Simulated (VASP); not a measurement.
Input of a VASP 6.6.1 run:

The input INCAR:

```
SYSTEM = ZrGe2S
PREC = Accurate
ENCUT = 520
EDIFF = 1E-7
ISMEAR = -1
SIGMA = 0.05
LREAL = .FALSE.
LASPH = .TRUE.
NELM = 100
ALGO = Normal
ISIF = 2
LWAVE = .FALSE.
LCHARG = .FALSE.
LDIPOL = .TRUE.
IDIPOL = 3
DIPOL = 0.5 0.5 0.500
GGA = PE
IVDW = 13
IBRION = 2
NSW = 40
EDIFFG = -0.01
```

KPOINTS

```
Automatic mesh
0
G
  5 5 1
  0 0 0
```

POSCAR

```
ZrGe2S
1.0
    3.6260000000      0.0000000000      0.0000000000
    0.0000000000      3.6260000000      0.0000000000
    0.0000000000      0.0000000000     23.0190000000
Ge Zr S
4 2 2
Selective dynamics
Direct
    0.0000000000      0.0000000000      0.3258178027  F F F
    0.5000000000      0.5000000000      0.3258178027  F F F
    0.0000000000      0.0000000000      0.6741821973  T T T
    0.5000000000      0.5000000000      0.6741821973  T T T
    0.0000000000      0.5000000000      0.4219663756  F F F
    0.5000000000      0.0000000000      0.5780336244  T T T
    0.5000000000      0.0000000000      0.4574995439  F F F
    0.0000000000      0.5000000000      0.5425004561  T T T
```

Potentials or basis: VASP PAW PBE potentials, release 64 (Ge_d, Zr_sv, S).

The run is started by

```sh
$ cat potpaw_PBE.64/Ge_d/POTCAR potpaw_PBE.64/Zr_sv/POTCAR potpaw_PBE.64/S/POTCAR > POTCAR
$ mpirun -np 1 vasp_std > vasp.out
```

(1) Estimate the energy gained by relaxing.

(2) Predict the band gap on the k mesh.

## Answers

(1) 15.7 meV/atom.

(2) none (metal or under the smearing width).

Time and hardware: the PBE+D4 relaxation behind this (8 atoms in its input) took 6.4 min of wall time on one MPI rank of Intel Xeon 6975P-C (Granite Rapids). The host was shared with other jobs.
